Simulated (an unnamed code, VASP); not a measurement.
## Hf13In5Ga5As10O26 (amorphous HfO2 against InGaAs(110), 10.7 A) in two plane-wave programs

One calculation is typed for both programs; each brings its own data sets. How far apart do they land? Of the first pair: The structure shown is the start of the unnamed-code relaxation below; VASP solves that cell, so the two are compared at the walk's first step.

Method: plane waves, with VASP 6.6.1 beside it; PBE, in the unnamed code.

## Step 1: The structure

The cell holds 118 atoms: 10 In, 20 As, 10 Ga, 26 Hf and 52 O. Its edges and angles: a = 11.900 Å, b = 8.415 Å, c = 21.814 Å, α = 90.0°, β = 90.0°, γ = 90.0°. It derives from InGaAs2 (5 planes of zincblende GaAs(110)). A slab of 5 planes of zincblende GaAs(110) (starting lattice constant a = 5.95 A), 11.90 x 8.41 A in plane, 50 % of Ga replaced at random by In. 78 atoms (26 Hf, 52 O) packed at random between the slab and its periodic image at 8.5 g/cm^3 (a layer of 10.7 A) and pushed apart as soft spheres. Langevin MD at fixed cell with the MACE-MP-0b2 small potential (Batatia et al., arXiv:2401.00096), steps of 2 fs: 0.84 ps at 3200 K with the crystal held, 3200 to 550 K in 2.4 ps with the crystal held, 550 to 300 K in 1.2 ps with its inner planes held; soft walls kept the melt out of the crystal while it was held. Then all atoms and the cell's height relaxed. The structure's axis is c.

## Step 2: unnamed code: relaxation, PBE

The unnamed code runs on its default PAW (the set named soft_2) files.

The two programs are compared at the cell with which this relaxation starts, whose forces are those of its first step.

File input.yaml:

```yaml
crystal:
  lattice:
    - [11.9, 0.0, 0.0]
    - [0.0, 8.41457, 0.0]
    - [0.0, 0.0, 21.81424]
  atoms:
    - { symbol: In, position: [0.02166, 0.99919, 0.34025] }
    - { symbol: As, position: [0.14752, 0.98424, 0.04928] }
    - { symbol: Ga, position: [0.25637, 0.73572, 0.05111] }
    - { symbol: As, position: [0.40722, 0.74669, 0.13255] }
    - { symbol: In, position: [0.27345, 0.24695, 0.05375] }
    - { symbol: As, position: [0.41663, 0.2467, 0.14492] }
    - { symbol: In, position: [0.00129, 0.9967, 0.14028] }
    - { symbol: As, position: [0.13774, 0.99946, 0.23624] }
    - { symbol: Ga, position: [0.01522, 0.49705, 0.14341] }
    - { symbol: As, position: [0.13174, 0.50223, 0.23959] }
    - { symbol: In, position: [0.26678, 0.25172, 0.23538] }
    - { symbol: As, position: [0.39227, 0.23892, 0.33345] }
    - { symbol: In, position: [0.2694, 0.74969, 0.23085] }
    - { symbol: As, position: [0.40244, 0.76481, 0.32674] }
    - { symbol: Ga, position: [0.01733, 0.50794, 0.33794] }
    - { symbol: As, position: [0.13799, 0.49766, 0.05164] }
    - { symbol: As, position: [0.14156, 0.99068, 0.44299] }
    - { symbol: In, position: [0.2855, 0.74875, 0.42973] }
    - { symbol: In, position: [0.26432, 0.25467, 0.43457] }
    - { symbol: As, position: [0.13387, 0.5154, 0.43412] }
    - { symbol: Ga, position: [0.52295, 0.00635, 0.3301] }
    - { symbol: As, position: [0.6427, 0.98575, 0.04876] }
    - { symbol: Ga, position: [0.75642, 0.73283, 0.04868] }
    - { symbol: As, position: [0.88456, 0.73201, 0.14118] }
    - { symbol: Ga, position: [0.74224, 0.24793, 0.05485] }
    - { symbol: As, position: [0.88428, 0.26077, 0.13899] }
    - { symbol: Ga, position: [0.5313, 0.99331, 0.14341] }
    - { symbol: As, position: [0.65297, 0.99982, 0.23895] }
    - { symbol: Ga, position: [0.53221, 0.49833, 0.13575] }
    - { symbol: As, position: [0.6564, 0.49947, 0.22895] }
[... 82 atom lines left out ...]
    - { symbol: O, position: [0.57221, 0.81919, 0.7525] }
    - { symbol: O, position: [0.00385, 0.48327, 0.58986] }
    - { symbol: O, position: [0.2313, 0.21316, 0.7092] }
    - { symbol: O, position: [0.84805, 0.94495, 0.77751] }
    - { symbol: O, position: [0.1579, 0.64117, 0.85069] }
    - { symbol: O, position: [0.69918, 0.45262, 0.73464] }
kpoints:
  mp_grid: { grid: [1, 1, 1] }
hamiltonian:
  xc: pbe
scf:
  occupations: { method: fermi_dirac, width: 0.025 }
output:
  forces: true
relax:
  f_tol: 0.08
  max_steps: 90
  cell: { fix: [a, b, alpha, beta, gamma] }
```

On the command line:

```
dft run input.yaml --threads 4 --pin off --max-ram 15872MiB --backend cpu --events-out ev --progress --plain --runs-dir out
```

Numbers of over 12 decimals in the logs are rounded to 6 here.

The program printed:

```text
Engine: dft, aarch64-unknown-linux-gnu
Pseudopotentials: kind: paw
Pseudopotential: In, paw, valence charge 13, recommended cutoff 420 eV (normal), In.paw
Pseudopotential: As, paw, valence charge 15, recommended cutoff 420 eV (normal), As.paw
Pseudopotential: Ga, paw, valence charge 13, recommended cutoff 420 eV (normal), Ga.paw
Pseudopotential: Hf, paw, valence charge 26, recommended cutoff 420 eV (normal), Hf.paw
Pseudopotential: O, paw, valence charge 6, recommended cutoff 420 eV (normal), O.paw
Functional definition: PBE
  parameter kappa = 0.804
  parameter beta = 0.066725
  exchange = pbe_x(kappa = kappa, mu = beta*pi^2/3)
  correlation = pbe_c(beta = beta)
Crystal: 118 atoms, lattice volume = 2184.334 Å³
Basis set: ecut = 420 eV, 42651 PW (Γ), exchange–correlation on 160×120×300 points (8 copies of the dense FFT grid, shifted against one another)
Bands: 929, of which v1, the nominal top of the filled ones, is band 774 counted from 1 (773 counted from 0)
Symmetry: 1 space group operations
Space group: P1 (ITA 1), of the structure as read, at distance tolerance 1.3e-4 Å
k-points: 1
Non-local potential: In, projectors of the file, l = 0: 2, l = 1: 2, l = 2: 2, l = 3: 2
Non-local potential: As, projectors of the file, l = 0: 2, l = 1: 2, l = 2: 3, l = 3: 1
Non-local potential: Ga, projectors of the file, l = 0: 2, l = 1: 2, l = 2: 3, l = 3: 1
Non-local potential: Hf, projectors of the file, l = 0: 3, l = 1: 2, l = 2: 2, l = 3: 3
Non-local potential: O, projectors of the file, l = 0: 2, l = 1: 2, l = 2: 1
PAW form: soft (Blöchl's): semilocal exchange-correlation on the pseudo side does not see the compensation charge
PAW one-centre angular grid: In, 590 points (default); XC on 64 Gauss nodes
PAW one-centre angular grid: As, 590 points (default); XC on 64 Gauss nodes
PAW one-centre angular grid: Ga, 590 points (default); XC on 64 Gauss nodes
PAW one-centre angular grid: Hf, 590 points (default); XC on 64 Gauss nodes
PAW one-centre angular grid: O, 110 points (default); XC on 64 Gauss nodes
Initial density: superposition of atomic densities (neutral atoms: chi_scale 0, normalization atom), corrected by the library's trained network
Initial wavefunctions: pseudopotential atomic-orbital guess
Functional: x = pbe(κ = 0.804, μ = 0.219515), c = pbe(β = 0.066725)
SCF iter   1: F=—  HF=-629308.895445 eV  |F-HF|=—  |Δ(HF+E_count)|=         —  Δρ=5.16e-3  dr2=1.58e0  ethr=1.77e-3  ⟨swp⟩=6.0  Hψ=2980  notcnv=0  defer=121
preconditioner: auto → LDOS  [insulator: Δε(μ)=0.167 eV  Ē_g=13.873 eV  σ=0.025 eV  W_gap=0.93  n_scr=638 (ndim 8)  ℏωp=26.8 eV  f_vac=0.164  D(μ)=5.31/eV (n_scr^D=10)  ε∞_Penn≈4.7  β→1.0]
SCF iter   2: F=—  HF=-629309.914410 eV  |F-HF|=—  |Δ(HF+E_count)|=    1.02e0  Δρ=1.08e-2  dr2=3.94e1  ethr=1.02e-4  ⟨swp⟩=3.0  Hψ=1670  notcnv=0  defer=139
SCF iter   3: F=—  HF=-629308.739299 eV  |F-HF|=—  |Δ(HF+E_count)|=    1.18e0  Δρ=1.98e-3  dr2=8.49e-1  ethr=1.02e-4  ⟨swp⟩=3.0  Hψ=1338  notcnv=0  defer=126
SCF iter   4: F=—  HF=-629308.715134 eV  |F-HF|=—  |Δ(HF+E_count)|=   2.42e-2  Δρ=2.15e-3  dr2=4.65e-1  ethr=5.49e-5  ⟨swp⟩=2.0  Hψ=1545  notcnv=0  defer=139
SCF iter   5: F=—  HF=-629308.667737 eV  |F-HF|=—  |Δ(HF+E_count)|=   4.74e-2  Δρ=9.79e-4  dr2=3.01e-1  ethr=3.00e-5  ⟨swp⟩=3.0  Hψ=1330  notcnv=0  defer=139
SCF iter   6: F=—  HF=-629308.647830 eV  |F-HF|=—  |Δ(HF+E_count)|=   1.99e-2  Δρ=6.81e-4  dr2=1.64e-1  ethr=1.94e-5  ⟨swp⟩=3.0  Hψ=854  notcnv=0  defer=139
SCF iter   7: F=—  HF=-629308.626842 eV  |F-HF|=—  |Δ(HF+E_count)|=   2.10e-2  Δρ=4.08e-4  dr2=1.69e-2  ethr=1.06e-5  ⟨swp⟩=4.0  Hψ=932  notcnv=0  defer=139
SCF iter   8: F=—  HF=-629308.624733 eV  |F-HF|=—  |Δ(HF+E_count)|=   2.11e-3  Δρ=2.20e-4  dr2=4.96e-3  ethr=1.09e-6  ⟨swp⟩=2.0  Hψ=1606  notcnv=0  defer=138
SCF iter   9: F=—  HF=-629308.624614 eV  |F-HF|=—  |Δ(HF+E_count)|=   1.19e-4  Δρ=1.20e-4  dr2=2.63e-3  ethr=3.21e-7  ⟨swp⟩=2.0  Hψ=1312  notcnv=0  defer=138
SCF iter  10: F=—  HF=-629308.624324 eV  |F-HF|=—  |Δ(HF+E_count)|=   2.90e-4  Δρ=4.88e-5  dr2=8.62e-5  ethr=1.70e-7  ⟨swp⟩=2.0  Hψ=985  notcnv=0  defer=138
SCF iter  11: F=—  HF=-629308.624131 eV  |F-HF|=—  |Δ(HF+E_count)|=   1.94e-4  Δρ=2.66e-5  dr2=4.39e-5  ethr=5.57e-9  ⟨swp⟩=2.0  Hψ=1350  notcnv=0  defer=138
SCF iter  12: F=—  HF=-629308.624130 eV  |F-HF|=—  |Δ(HF+E_count)|=   4.70e-7  Δρ=1.58e-5  dr2=2.11e-5  ethr=2.84e-9  ⟨swp⟩=2.0  Hψ=1332  notcnv=0  defer=138
SCF iter  13: F=—  HF=-629308.624129 eV  |F-HF|=—  |Δ(HF+E_count)|=   1.20e-6  Δρ=7.09e-6  dr2=1.47e-6  ethr=1.37e-9  ⟨swp⟩=2.0  Hψ=1324  notcnv=0  defer=138
SCF iter  14: F=—  HF=-629308.624129 eV  |F-HF|=—  |Δ(HF+E_count)|=   1.56e-7  Δρ=3.74e-6  dr2=4.07e-7  ethr=9.48e-11  ⟨swp⟩=2.0  Hψ=1335  notcnv=0  defer=138
[...]
- { symbol: As, position: [0.393019, 0.204746, 0.340541] }
    - { symbol: In, position: [0.264804, 0.722047, 0.225345] }
    - { symbol: As, position: [0.413238, 0.738026, 0.319846] }
    - { symbol: Ga, position: [0.014004, 0.478193, 0.334232] }
    - { symbol: As, position: [0.143123, 0.500686, 0.044554] }
    - { symbol: As, position: [0.145378, 0.950618, 0.454386] }
    - { symbol: In, position: [0.278762, 0.717714, 0.413530] }
    - { symbol: In, position: [0.255616, 0.229639, 0.435979] }
    - { symbol: As, position: [0.125565, 0.490229, 0.435185] }
    - { symbol: Ga, position: [0.530837, -0.022624, 0.340075] }
    - { symbol: As, position: [0.640827, 0.975859, 0.053034] }
    - { symbol: Ga, position: [0.720695, 0.712934, 0.069087] }
    - { symbol: As, position: [0.876492, 0.711724, 0.144847] }
    - { symbol: Ga, position: [0.751155, 0.242725, 0.018771] }
    - { symbol: As, position: [0.872856, 0.249636, 0.122708] }
    - { symbol: Ga, position: [0.533740, 0.985097, 0.151773] }
    - { symbol: As, position: [0.659676, 0.986245, 0.245938] }
    - { symbol: Ga, position: [0.541165, 0.485483, 0.132206] }
    - { symbol: As, position: [0.658235, 0.481997, 0.229788] }
    - { symbol: Ga, position: [0.778168, 0.235766, 0.226993] }
    - { symbol: As, position: [0.902395, 0.226301, 0.323956] }
    - { symbol: Ga, position: [0.769912, 0.729051, 0.244343] }
    - { symbol: As, position: [0.888112, 0.711306, 0.339279] }
    - { symbol: In, position: [0.521664, 0.463294, 0.323765] }
    - { symbol: As, position: [0.621460, 0.489812, 0.025860] }
    - { symbol: As, position: [0.653057, -0.049092, 0.446697] }
    - { symbol: In, position: [0.740953, 0.654280, 0.430136] }
    - { symbol: In, position: [0.745859, 0.244615, 0.410439] }
    - { symbol: As, position: [0.582156, 0.440816, 0.437389] }
    - { symbol: Hf, position: [0.085296, 0.154693, 0.906327] }
    - { symbol: Hf, position: [0.553420, 0.325737, 0.766367] }
    - { symbol: Hf, position: [0.108403, 0.724786, 0.759020] }
    - { symbol: Hf, position: [0.866887, 0.847370, 0.862110] }
    - { symbol: Hf, position: [0.710736, 0.978192, 0.713322] }
    - { symbol: Hf, position: [0.875190, 0.343757, 0.552382] }
    - { symbol: Hf, position: [0.779107, 0.971627, 0.561848] }
    - { symbol: Hf, position: [0.925245, 0.661317, 0.649637] }
    - { symbol: Hf, position: [0.393211, 0.474528, 0.564463] }
    - { symbol: Hf, position: [0.388588, 0.237816, 0.899935] }
    - { symbol: Hf, position: [0.975539, 0.149316, 0.767285] }
    - { symbol: Hf, position: [0.119745, 0.689269, 0.546555] }
    - { symbol: Hf, position: [0.410855, 0.727901, 0.726011] }
    - { symbol: Hf, position: [0.766700, 0.205369, 0.863277] }
    - { symbol: Hf, position: [0.526173, 0.821445, 0.552350] }
    - { symbol: Hf, position: [0.279421, 0.071131, 0.776003] }
    - { symbol: Hf, position: [0.780641, 0.522508, 0.796998] }
    - { symbol: Hf, position: [0.324559, 0.688256, 0.886462] }
    - { symbol: Hf, position: [0.459624, 0.934965, 0.976699] }
    - { symbol: Hf, position: [0.027258, 0.020306, 0.614718] }
    - { symbol: Hf, position: [0.139625, 0.385004, 0.656433] }
    - { symbol: Hf, position: [0.595789, 0.894256, 0.845812] }
    - { symbol: Hf, position: [0.300080, 0.082130, 0.620422] }
    - { symbol: Hf, position: [0.562276, 0.193113, 0.602298] }
    - { symbol: Hf, position: [0.660053, 0.589570, 0.641225] }
    - { symbol: Hf, position: [0.011255, 0.522213, 0.883013] }
    - { symbol: O, position: [0.492247, 0.773913, 0.905119] }
    - { symbol: O, position: [0.246916, 0.133058, 0.872375] }
    - { symbol: O, position: [0.371461, 0.141434, 0.986850] }
    - { symbol: O, position: [0.230893, 0.536839, 0.593129] }
    - { symbol: O, position: [0.633226, 0.966525, 0.618372] }
    - { symbol: O, position: [0.842803, 0.00945635, 0.645786] }
    - { symbol: O, position: [0.179637, 0.887822, 0.591885] }
    - { symbol: O, position: [0.567248, 0.434502, 0.587956] }
    - { symbol: O, position: [0.454072, 0.521361, 0.760298] }
    - { symbol: O, position: [0.648611, 0.384279, 0.840879] }
    - { symbol: O, position: [0.723149, 0.205150, 0.559179] }
    - { symbol: O, position: [0.034694, 0.536341, 0.705109] }
    - { symbol: O, position: [0.103527, 0.026287, 0.981189] }
    - { symbol: O, position: [0.850901, 0.425394, 0.878317] }
    - { symbol: O, position: [0.931356, 0.112716, 0.543568] }
    - { symbol: O, position: [0.00919226, 0.210348, 0.678180] }
    - { symbol: O, position: [0.808238, 0.483908, 0.619758] }
    - { symbol: O, position: [0.154445, 0.195234, 0.594501] }
    - { symbol: O, position: [0.246018, 0.653122, 0.717896] }
    - { symbol: O, position: [0.693477, 0.734580, 0.560799] }
    - { symbol: O, position: [0.937230, 0.655156, 0.802480] }
    - { symbol: O, position: [0.721189, 0.721435, 0.838617] }
    - { symbol: O, position: [0.059230, 0.302898, 0.821331] }
    - { symbol: O, position: [0.933219, 0.079972, 0.872067] }
[...]
- { symbol: O, position: [0.352858, 0.840652, 0.809415] }
    - { symbol: O, position: [0.961266, 0.794824, 0.570120] }
    - { symbol: O, position: [0.573221, 0.844742, 0.750781] }
    - { symbol: O, position: [0.016491, 0.496086, 0.585091] }
    - { symbol: O, position: [0.230366, 0.229683, 0.709864] }
    - { symbol: O, position: [0.850931, 0.967128, 0.773118] }
    - { symbol: O, position: [0.160199, 0.647223, 0.849466] }
    - { symbol: O, position: [0.668060, 0.484424, 0.726230] }
```

Wall time 33 min (4 threads of Arm Neoverse V1, shared host); peak memory 5 GiB.

Reading the cycles: dr2 is the Hartree energy of the density residual (eV), the measure of convergence; HF is the Harris–Foulkes estimate of the energy, which meets the free energy F at convergence.

## Step 3: VASP: single point, PBE, start cell, pair 1

The same cell, functional, mesh and smearing now go to VASP, with its own data sets.

Lines of VASP's logs that name or quote its potential files are left out.

File INCAR:

```
SYSTEM = Hf13In5Ga5As10O26
PREC = Accurate
ENCUT = 520
EDIFF = 1E-06
NELM = 120
ISMEAR = -1
SIGMA = 0.025
LREAL = Auto
ALGO = Normal
GGA = PE
NBANDS = 560
LASPH = .TRUE.
LORBIT = 11
LWAVE = .FALSE.
LCHARG = .FALSE.
ISIF = 2
GGA_COMPAT = .FALSE.
EFERMI = MIDGAP
NCORE = 4
```

File POSCAR:

```
Hf13In5Ga5As10O26
1.0
   11.9000000000      0.0000000000      0.0000000000
    0.0000000000      8.4145700000      0.0000000000
    0.0000000000      0.0000000000     21.8142400000
In As Ga Hf O
10 20 10 26 52
Direct
    0.0216638655      0.9991954431      0.3402502219
    0.2734537815      0.2469526072      0.0537492940
    0.0012941176      0.9966997719      0.1402799272
    0.2667815126      0.2517181508      0.2353783584
    0.2694033613      0.7496877440      0.2308492068
    0.2854957983      0.7487488963      0.4297284709
    0.2643193277      0.2546654196      0.4345693455
    0.5177899160      0.4974229224      0.3226607941
    0.7314873950      0.7586840445      0.4164206500
    0.7486722689      0.2741435391      0.4149491341
    0.1475210084      0.9842451842      0.0492797365
    0.4072184874      0.7466929386      0.1325510309
    0.4166302521      0.2467030401      0.1449190987
    0.1377394958      0.9994568944      0.2362401807
    0.1317394958      0.5022241184      0.2395912028
    0.3922689076      0.2389189228      0.3334519103
    0.4024369748      0.7648043810      0.3267406978
    0.1379915966      0.4976606054      0.0516405797
    0.1415630252      0.9906745086      0.4429904503
    0.1338739496      0.5154036392      0.4341200977
    0.6426974790      0.9857544711      0.0487617263
    0.8845630252      0.7320041309      0.1411784229
    0.8842773109      0.2607738720      0.1389917778
    0.6529663866      0.9998253030      0.2389494202
    0.6564033613      0.4994669959      0.2289513639
    0.8977478992      0.2625921467      0.3265985888
    0.8908403361      0.7435198709      0.3309581264
    0.6333865546      0.4947608731      0.0379110159
    0.6151512605      0.0242317789      0.4293709063
    0.6084873950      0.5074056072      0.4290316784
[... 82 atom lines left out ...]
    0.5722100840      0.8191862448      0.7524992849
    0.0038487395      0.4832689014      0.5898578176
    0.2313025210      0.2131540887      0.7092018791
    0.8480504202      0.9449443049      0.7775104702
    0.1578991597      0.6411735834      0.8506920250
    0.6991764706      0.4526196823      0.7346393915
```

File KPOINTS:

```
Automatic mesh
0
Gamma
1 1 1
0 0 0
```

Potentials, in the order of the species: In_d, As, Ga_d, Hf_pv and O (PBE family, release 64).

On the command line:

```
mpirun -np 16 vasp_gam
```

The program printed:

```text
[banner, memory and clock lines left out]
running   16 mpi-ranks, on    1 nodes
[...]
LDA part: xc-table for (Slater+PW92), standard interpolation
 POSCAR, INCAR and KPOINTS ok, starting setup
[...]
entering main loop
       N       E                     dE             d eps       ncg     rms          rms(c)
DAV:   1     0.179934772076E+05    0.17993E+05   -0.42145E+05  1120   0.214E+03
DAV:   2     0.367263524400E+04   -0.14321E+05   -0.13664E+05  1144   0.653E+02
DAV:   3    -0.350644076720E+03   -0.40233E+04   -0.37533E+04  1384   0.281E+02
DAV:   4    -0.102175191748E+04   -0.67111E+03   -0.65023E+03  1656   0.118E+02
[...]
DAV:  20    -0.914464811632E+03   -0.14713E-04   -0.14967E-04  1440   0.243E-02    0.287E-02
DAV:  21    -0.914464810413E+03    0.12189E-05   -0.28261E-05  1552   0.133E-02    0.189E-02
DAV:  22    -0.914464810607E+03   -0.19424E-06   -0.71264E-06  1216   0.711E-03
   1 F= -.91446481E+03 E0= -.91445195E+03  d E =-.257192E-01
```

OUTCAR, selected parts (step 3):

```text
  FREE ENERGIE OF THE ION-ELECTRON SYSTEM (eV)
  ---------------------------------------------------
  free  energy   TOTEN  =      -914.4648106071 eV

  energy  without entropy=     -914.4390914107  energy(sigma->0) =     -914.45195101
```

The run ends at a pressure of 0.29 GPa, with forces up to 2.2 eV/Å.

## Step 4: Differences

Known differences besides the potentials themselves: the data sets hold 1548 valence electrons in the unnamed code (on its default PAW (the set named soft_2) files) and 932 in VASP; the cutoff is 420 eV in the unnamed code and 520 eV in VASP (PREC = Accurate, projectors in real space). Total energies have different zeros and are not compared.

Forces on 10 of the 118 atoms, those with the largest forces and the largest differences (eV/Å; atoms numbered as in POSCAR):

| atom | unnamed code x, y, z | VASP x, y, z |
| --- | --- | --- |
| Hf46 | -0.067, 0.164, -1.607 | -0.109, 0.157, -1.558 |
| Hf49 | 0.227, -0.062, -2.196 | 0.250, -0.131, -2.194 |
| Hf50 | -0.369, -0.260, 1.771 | -0.386, -0.376, 1.730 |
| Hf52 | 0.031, -0.616, -1.220 | 0.006, -0.614, -1.023 |
| Hf55 | 0.136, -0.460, -1.782 | 0.133, -0.426, -1.652 |
| Hf59 | -0.061, 0.955, 0.675 | -0.146, 0.962, 0.459 |
| O69 | 0.794, -0.367, -1.234 | 0.880, -0.420, -1.353 |
| O79 | -0.031, 0.157, -1.007 | -0.083, 0.273, -1.291 |
| O93 | 0.410, 0.552, 1.148 | 0.444, 0.642, 1.275 |
| O99 | 0.552, -0.261, 1.316 | 0.572, -0.280, 1.414 |

The forces differ by 54 meV/Å r.m.s., which is 12.9 % of the r.m.s. force of 0.421 eV/Å (both taken over all components).

(Part 1 of 2 ends here.)

[Lines on the potential files, build, host, timing and source positions are cut from VASP's logs without a mark.]

[Logs are printed without paths, hosts, clocks, repeated set-up lines and the standing remarks that a program may print on its own settings, such as how far it seeks lower states.]

[Hosts, paths, dates, database ids (printed as entryN), source tags and the programs' standing remarks are cut or masked in the printed files.]

[VASP runs that did not converge can be left out without a line of their own.]
